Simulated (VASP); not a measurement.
# Al2CoO4 (Fd-3m) in VASP: electric field gradients with PBEsol+U

Aim: the electric field gradients of Al2CoO4 with PBEsol+U.

All numbers are computed with VASP 6.6.1; they aren't measurements. Logs are shortened: lines on timing, memory, paths and dates and some standing lists are left out, and cuts for length are marked.

## Step 1: The structure

Symmetry: Fd-3m, No. 227, cubic system. The conventional cell has a = 8.080 Å, b = 8.080 Å, c = 8.080 Å, α = 90.00°, β = 90.00°, γ = 90.00°. Al (site symmetry -3m) has 6 O at 1.91 Å as nearest neighbours. Around Co (site symmetry -43m) lie 4 O at 1.95 Å. O (site symmetry 3m) has 3 Al at 1.91 Å and 1 Co at 1.95 Å as nearest neighbours.

The cell is a database's computed one.

## Step 2: Electric field gradients, PBEsol+U, collinear spin, ferromagnetic start

INCAR

```
SYSTEM = Al2CoO4
PREC = Accurate ; ENCUT = 600
EDIFF = 1E-7 ; ISMEAR = -1
SIGMA = 0.02 ; LREAL = .False.
LASPH = .True. ; NELM = 150
ALGO = Normal ; ISIF = 2
LWAVE = .False. ; LCHARG = .False.
ISPIN = 2 ; MAGMOM = 0 0 0 0 3 3 0 0 0 0 0 0 0 0
LORBIT = 11 ; LMAXMIX = 4
LDAU = .True. ; LDAUTYPE = 2
LDAUL = -1 2 -1 ; LDAUU = 0 3.3 0
LDAUJ = 0 0 0 ; LDAUPRINT = 1
GGA = PS ; LEFG = .True.
```

KPOINTS

```
Automatic mesh
0
Gamma
  5 5 5
  0 0 0
```

POSCAR

```
Al2CoO4
1.0
    0.0000000000      4.0402036295      4.0402036295
    4.0402036295      0.0000000000      4.0402036295
    4.0402036295      4.0402036295      0.0000000000
Al Co O
4 2 8
Direct
    0.6250000000      0.1250000000      0.6250000000
    0.1250000000      0.6250000000      0.6250000000
    0.6250000000      0.6250000000      0.1250000000
    0.6250000000      0.6250000000      0.6250000000
    0.0000000000      0.0000000000      0.0000000000
    0.2500000000      0.2500000000      0.2500000000
    0.3894718400      0.8315844900      0.3894718400
    0.8605281600      0.8605281600      0.8605281600
    0.3894718400      0.3894718400      0.8315844900
    0.8315844900      0.3894718400      0.3894718400
    0.4184155100      0.8605281600      0.8605281600
    0.8605281600      0.8605281600      0.4184155100
    0.3894718400      0.3894718400      0.3894718400
    0.8605281600      0.4184155100      0.8605281600
```

Potentials or basis: VASP PAW PBE potentials, release 64 (Al, Co_sv, O).

Command:

```
$ cat potpaw_PBE.64/Al/POTCAR potpaw_PBE.64/Co_sv/POTCAR potpaw_PBE.64/O/POTCAR > POTCAR
$ mpirun -np 1 vasp_std > vasp.out
```

OUTCAR:

```text
SYSTEM = Al2CoO4
   PREC = Accurate
   ENCUT = 600
   EDIFF = 1E-7
   ISMEAR = -1
   LREAL = .False.
   LASPH = .True.
   NELM = 150
   ISIF = 2
   ISPIN = 2
   LORBIT = 11
   GGA = PS

 ion  position               nearest neighbor table
   1  0.625  0.125  0.625-   8 1.91  13 1.91  12 1.91   9 1.91  10 1.91  11 1.91   4 2.86   3 2.86
                             2 2.86   3 2.86   4 2.86   2 2.86
   2  0.125  0.625  0.625-   8 1.91  13 1.91  12 1.91   9 1.91   7 1.91  14 1.91   4 2.86   3 2.86
                             1 2.86   1 2.86   3 2.86   4 2.86
   3  0.625  0.625  0.125-   8 1.91  13 1.91  10 1.91  11 1.91   7 1.91  14 1.91   4 2.86   1 2.86
                             2 2.86   4 2.86   1 2.86   2 2.86
   4  0.625  0.625  0.625-   7 1.91   9 1.91  10 1.91  11 1.91  12 1.91  14 1.91   1 2.86   2 2.86
                             3 2.86   3 2.86   1 2.86   2 2.86
   5  0.000  0.000  0.000-  11 1.95  12 1.95  14 1.95   8 1.95
   6  0.250  0.250  0.250-   7 1.95   9 1.95  10 1.95  13 1.95
   7  0.389  0.832  0.389-   4 1.91   3 1.91   2 1.91   6 1.95
   8  0.861  0.861  0.861-   1 1.91   2 1.91   3 1.91   5 1.95
   9  0.389  0.389  0.832-   4 1.91   2 1.91   1 1.91   6 1.95
  10  0.832  0.389  0.389-   4 1.91   3 1.91   1 1.91   6 1.95
  11  0.418  0.861  0.861-   4 1.91   3 1.91   1 1.91   5 1.95
  12  0.861  0.861  0.418-   4 1.91   2 1.91   1 1.91   5 1.95
  13  0.389  0.389  0.389-   1 1.91   2 1.91   3 1.91   6 1.95
  14  0.861  0.418  0.861-   4 1.91   3 1.91   2 1.91   5 1.95

  LATTYP: Found a face centered cubic cell.
 ALAT       =     8.0804072590

  Lattice vectors:

 A1 = (   0.0000000000,   4.0402036295,   4.0402036295)
 A2 = (   4.0402036295,   0.0000000000,   4.0402036295)
 A3 = (   4.0402036295,   4.0402036295,   0.0000000000)

Analysis of symmetry for initial positions (statically):
=====================================================================
 Subroutine PRICEL returns:
 Original cell was already a primitive cell.

 Routine SETGRP: Setting up the symmetry group for a
 face centered cubic supercell.

 Subroutine GETGRP returns: Found 48 space group operations
 (whereof 24 operations were pure point group operations)
 out of a pool of 48 trial point group operations.

The static configuration has the point symmetry T_d .
 The point group associated with its full space group is O_h .

Analysis of symmetry for dynamics (positions and initial velocities):
=====================================================================
 Subroutine PRICEL returns:
 Original cell was already a primitive cell.

 Routine SETGRP: Setting up the symmetry group for a
 face centered cubic supercell.

 Subroutine GETGRP returns: Found 48 space group operations
 (whereof 24 operations were pure point group operations)
 out of a pool of 48 trial point group operations.

The dynamic configuration has the point symmetry T_d .
 The point group associated with its full space group is O_h .

Analysis of structural, dynamic, and magnetic symmetry:
=====================================================================
 Subroutine PRICEL returns:
 Original cell was already a primitive cell.

 Routine SETGRP: Setting up the symmetry group for a
 face centered cubic supercell.

 Subroutine GETGRP returns: Found 48 space group operations
 (whereof 24 operations were pure point group operations)
 out of a pool of 48 trial point group operations.

The overall configuration has the point symmetry T_d .
 The point group associated with its full space group is O_h .

 Subroutine INISYM returns: Found 48 space group operations
 (whereof 24 operations are pure point group operations),
 and found     1 'primitive' translations

----------------------------------------------------------------------------------------

                                     Primitive cell

  volume of cell :     131.8985

  direct lattice vectors                    reciprocal lattice vectors
     0.000000000  4.040203629  4.040203629    -0.123756139  0.123756139  0.123756139
     4.040203629  0.000000000  4.040203629     0.123756139 -0.123756139  0.123756139
     4.040203629  4.040203629  0.000000000     0.123756139  0.123756139 -0.123756139

  length of vectors
     5.713710768  5.713710768  5.713710768     0.214351920  0.214351920  0.214351920

  position of ions in fractional coordinates (direct lattice)
     0.625000000  0.125000000  0.625000000
     0.125000000  0.625000000  0.625000000
     0.625000000  0.625000000  0.125000000
     0.625000000  0.625000000  0.625000000
     0.000000000  0.000000000  0.000000000
     0.250000000  0.250000000  0.250000000
[... 828 lines left out ...]
     59      17.0295      0.00000
 Fermi energy:         7.2533016309

 spin component 2

 k-point     1 :       0.0000    0.0000    0.0000
  band No.  band energies     occupation
      1     -85.5226      1.00000
      2     -85.5225      1.00000
      3     -49.0016      1.00000
      4     -49.0013      1.00000
      5     -49.0012      1.00000
      6     -48.9992      1.00000
[... 609 lines left out ...]
     58      17.0132      0.00000
     59      17.1620      0.00000

------------------------ aborting loop because EDIFF is reached ----------------------------------------

  FORCE on cell =-STRESS in cart. coord.  units (eV):
  Direction    XX          YY          ZZ          XY          YZ          ZX
  --------------------------------------------------------------------------------------
  -------------------------------------------------------------------------------------
  Total        1.1301172      1.1301172      1.1301172      0.0000000      0.0000000     -0.0000000
  in kB       13.7275903     13.7275903     13.7275903      0.0000000      0.0000000     -0.0000000
  external PRESSURE =      13.7275903 kB  Pullay stress =       0.0000000 kB

 VOLUME and BASIS-vectors are now :
 -----------------------------------------------------------------------------
  energy-cutoff  :      600.00
  volume of cell :      131.90
      direct lattice vectors                 reciprocal lattice vectors
     0.000000000  4.040203629  4.040203629    -0.123756139  0.123756139  0.123756139
     4.040203629  0.000000000  4.040203629     0.123756139 -0.123756139  0.123756139
     4.040203629  4.040203629  0.000000000     0.123756139  0.123756139 -0.123756139

 POSITION                                       TOTAL-FORCE (eV/Angst)
 -----------------------------------------------------------------------------------
      3.03015      5.05025      3.03015        -0.000000     -0.000000     -0.000000
      5.05025      3.03015      3.03015        -0.000000     -0.000000     -0.000000
      3.03015      3.03015      5.05025        -0.000000     -0.000000     -0.000000
      5.05025      5.05025      5.05025        -0.000000     -0.000000     -0.000000
      0.00000      0.00000      0.00000        -0.000000     -0.000000     -0.000000
      2.02010      2.02010      2.02010        -0.000000     -0.000000     -0.000000
      4.93332      3.14709      4.93332         0.118943     -0.118943      0.118943
      6.95342      6.95342      6.95342         0.118943      0.118943      0.118943
      4.93332      4.93332      3.14709         0.118943      0.118943     -0.118943
      3.14709      4.93332      4.93332        -0.118943      0.118943      0.118943
      6.95342      5.16719      5.16719         0.118943     -0.118943     -0.118943
      5.16719      5.16719      6.95342        -0.118943     -0.118943      0.118943
      3.14709      3.14709      3.14709        -0.118943     -0.118943     -0.118943
      5.16719      6.95342      5.16719        -0.118943      0.118943     -0.118943
 -----------------------------------------------------------------------------------
    total drift:                                0.000000      0.000000     -0.000000

  FREE ENERGIE OF THE ION-ELECTRON SYSTEM (eV)
  ---------------------------------------------------
  free  energy   TOTEN  =      -104.5422519092 eV

  energy  without entropy=     -104.5422519092  energy(sigma->0) =     -104.54225191

 Electric field gradients (V/A^2)
---------------------------------------------------------------------
 ion       V_xx      V_yy      V_zz      V_xy      V_xz      V_yz
---------------------------------------------------------------------
   1      -0.000     0.000    -0.000     5.971    -5.971     5.971
   2       0.000    -0.000    -0.000     5.971     5.971    -5.971
   3      -0.000    -0.000     0.000    -5.971     5.971     5.971
   4      -0.000     0.000     0.000    -5.971    -5.971    -5.971
   5       0.000    -0.000    -0.000    -0.013    -0.013    -0.013
   6       0.000    -0.000    -0.000    -0.013    -0.013    -0.013
   7       0.000    -0.000     0.000    -5.035     5.034    -5.035
   8       0.000    -0.000     0.000     5.034     5.034     5.034
   9       0.000     0.000    -0.000     5.034    -5.035    -5.035
  10      -0.000     0.000     0.000    -5.035    -5.035     5.034
  11      -0.000     0.000     0.000    -5.035    -5.035     5.034
  12       0.000     0.000    -0.000     5.034    -5.035    -5.035
  13       0.000     0.000     0.000     5.034     5.034     5.034
  14       0.000    -0.000     0.000    -5.035     5.034    -5.035
---------------------------------------------------------------------

 Electric field gradients after diagonalization (V/A^2)
 (convention: |V_zz| > |V_xx| > |V_yy|)
----------------------------------------------------------------------
 ion       V_xx      V_yy      V_zz     asymmetry (V_yy - V_xx)/ V_zz
----------------------------------------------------------------------
   1       5.971     5.971   -11.941       0.000
   2       5.971     5.971   -11.941       0.000
   3       5.971     5.971   -11.941       0.000
   4       5.971     5.971   -11.941       0.000
   5       0.013     0.013    -0.026       0.000
   6       0.013     0.013    -0.026       0.000
   7      -5.036    -5.034    10.070       0.000
   8      -5.034    -5.034    10.068       0.000
   9      -5.036    -5.034    10.070       0.000
  10      -5.036    -5.034    10.070       0.000
  11      -5.036    -5.034    10.070       0.000
  12      -5.036    -5.034    10.070       0.000
  13      -5.034    -5.034    10.068       0.000
  14      -5.036    -5.034    10.070       0.000
----------------------------------------------------------------------

           NMR quadrupolar parameters

 Cq : quadrupolar parameter    Cq=e*Q*V_zz/h
 eta: asymmetry parameters     (V_yy - V_xx)/ V_zz
 Q  : nuclear electric quadrupole moment in mb (millibarn)
----------------------------------------------------------------------
 ion       Cq(MHz)       eta       Q (mb)
----------------------------------------------------------------------
   1      -0.029       0.000       1.000
   2      -0.029       0.000       1.000
   3      -0.029       0.000       1.000
   4      -0.029       0.000       1.000
   5      -0.000       0.000       1.000
   6      -0.000       0.000       1.000
   7       0.024       0.000       1.000
   8       0.024       0.000       1.000
   9       0.024       0.000       1.000
  10       0.024       0.000       1.000
  11       0.024       0.000       1.000
  12       0.024       0.000       1.000
  13       0.024       0.000       1.000
  14       0.024       0.000       1.000
----------------------------------------------------------------------

 total charge

# of ion       s       p       d       tot
------------------------------------------
    1        0.315   0.406   0.000   0.722
    2        0.315   0.406   0.000   0.722
    3        0.315   0.406   0.000   0.722
    4        0.315   0.406   0.000   0.722
    5        2.172   6.090   6.683  14.945
    6        2.172   6.090   6.683  14.945
    7        1.539   3.591   0.000   5.130
    8        1.539   3.591   0.000   5.130
    9        1.539   3.591   0.000   5.130
   10        1.539   3.591   0.000   5.130
   11        1.539   3.591   0.000   5.130
   12        1.539   3.591   0.000   5.130
   13        1.539   3.591   0.000   5.130
   14        1.539   3.591   0.000   5.130
--------------------------------------------------
tot         17.918  42.530  13.365  73.813

 magnetization (x)

# of ion       s       p       d       tot
------------------------------------------
    1        0.002   0.003   0.000   0.004
    2        0.002   0.003   0.000   0.004
    3        0.002   0.003   0.000   0.004
    4        0.002   0.003   0.000   0.004
    5        0.010   0.024   2.558   2.592
    6        0.010   0.024   2.558   2.592
    7        0.004   0.042   0.000   0.046
    8        0.004   0.042   0.000   0.046
    9        0.004   0.042   0.000   0.046
   10        0.004   0.042   0.000   0.046
   11        0.004   0.042   0.000   0.046
   12        0.004   0.042   0.000   0.046
   13        0.004   0.042   0.000   0.046
   14        0.004   0.042   0.000   0.046
--------------------------------------------------
tot          0.058   0.393   5.115   5.566
```

Run time: 4.3 min. Hardware: 1 thread of AMD EPYC 9R45 (Zen 5), shared host; peak memory 0.45 GiB.

What came out:

| Item | Value |
| --- | --- |
| Free energy | -104.5423 eV |
| Pressure | 1.4 GPa |
| Largest force | 0.206 eV/Å |
| Band gap on the k mesh | 2.84 eV, indirect (least direct gap 2.96 eV) |
| Net moment | 6.00 μB per cell |
| Site moments | Al +0.00; Co +2.59; O +0.05 μB |
| Valence electrons inside the program's atomic spheres | Al 0.72; Co 14.95; O 5.13 |

Forces on the atoms (eV/Å):
```
Al   0.000  0.000  0.000
Al   0.000  0.000  0.000
Al   0.000  0.000  0.000
Al   0.000  0.000  0.000
Co   0.000  0.000  0.000
Co   0.000  0.000  0.000
O    0.119 -0.119  0.119
O    0.119  0.119  0.119
O    0.119  0.119 -0.119
O   -0.119  0.119  0.119
O    0.119 -0.119 -0.119
O   -0.119 -0.119  0.119
O   -0.119 -0.119 -0.119
O   -0.119  0.119 -0.119
```

Levels at points of the mesh, in eV from the valence-band top:
Spin up:
| k point | band 47 | band 48 | band 49 | band 50 | band 51 | band 52 | band 53 | band 54 |
| --- | --- | --- | --- | --- | --- | --- | --- | --- |
| (0.00, 0.00, 0.00) | -0.91 | -0.44 | -0.44 | -0.44 | 3.30 | 7.08 | 7.08 | 7.08 |
Spin down:
```
           k point  band 42  band 43  band 44  band 45  band 46  band 47
(0.00, 0.00, 0.00)    -0.40    -0.38    -0.38     2.91     2.91     2.91
```

Electric field gradients, principal values (V/Å²):
```csv
atom,Vxx,Vyy,Vzz
1 Al,5.971,5.971,-11.941
2 Al,5.971,5.971,-11.941
3 Al,5.971,5.971,-11.941
4 Al,5.971,5.971,-11.941
5 Co,0.013,0.013,-0.026
6 Co,0.013,0.013,-0.026
7 O,-5.034,-5.036,10.070
8 O,-5.034,-5.034,10.068
9 O,-5.034,-5.036,10.070
10 O,-5.034,-5.036,10.070
11 O,-5.034,-5.036,10.070
12 O,-5.034,-5.036,10.070
13 O,-5.034,-5.034,10.068
14 O,-5.034,-5.036,10.070
```

Eigenvalues of the final occupation matrices:
```csv
site,spin,trace,eigenvalues
site 5 d,1,4.64,0.92 0.92 0.93 0.93 0.93
site 5 d,2,2.07,0.08 0.08 0.08 0.91 0.91
site 6 d,1,4.64,0.92 0.92 0.93 0.93 0.93
site 6 d,2,2.07,0.08 0.08 0.08 0.91 0.91
```

Caveat: the PAW data sets were made with another functional, which shifts forces and pressure a little; an odd mesh through Γ misses points on the zone boundary, where band edges often lie.
